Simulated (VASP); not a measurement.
A run of VASP 6.6.1:

Contents of INCAR:

```
SYSTEM = SrB6
  ALGO = Fast
  EDIFF = 1E-7
  EDIFFG = -0.005
  ENCUT = 600
  GGA = PE
  IBRION = 2
  ISIF = 3
  ISMEAR = 0
  LASPH = .TRUE.
  LCHARG = .FALSE.
  LREAL = .FALSE.
  LWAVE = .FALSE.
  NELM = 100
  NSW = 100
  PREC = Accurate
  SIGMA = 0.01
```

The input KPOINTS:

```
k-points
0
G
  8 8 8
  0 0 0
```

The input POSCAR:

```
SrB6
1.0
    4.1985302669      0.0000000000      0.0000000000
    0.0000000000      4.1985302669      0.0000000000
    0.0000000000      0.0000000000      4.1985302669
Sr B
1 6
Direct
    0.0000000000      0.0000000000      0.0000000000
    0.5000000000      0.5000000000      0.2031554838
    0.5000000000      0.5000000000      0.7968445162
    0.2031554838      0.5000000000      0.5000000000
    0.7968445162      0.5000000000      0.5000000000
    0.5000000000      0.2031554838      0.5000000000
    0.5000000000      0.7968445162      0.5000000000
```

Potentials or basis: VASP PAW PBE potentials, release 64 (Sr_sv, B).

The run is started by

```bash
$ cat potpaw_PBE.64/Sr_sv/POTCAR potpaw_PBE.64/B/POTCAR > POTCAR
$ mpirun -np 1 vasp_std > vasp.out
```

Hardware: 1 thread of Intel(R) Xeon(R) 6975P-C (Granite Rapids), on a shared host.

**Question.** How long does it take, and how much memory?

**Answer.** It took 64 s on 1 thread of Intel(R) Xeon(R) 6975P-C (Granite Rapids), with other jobs on the host, peak memory 0.24 GiB. Counts: scf iterations 36, k points 35, ion steps 3.
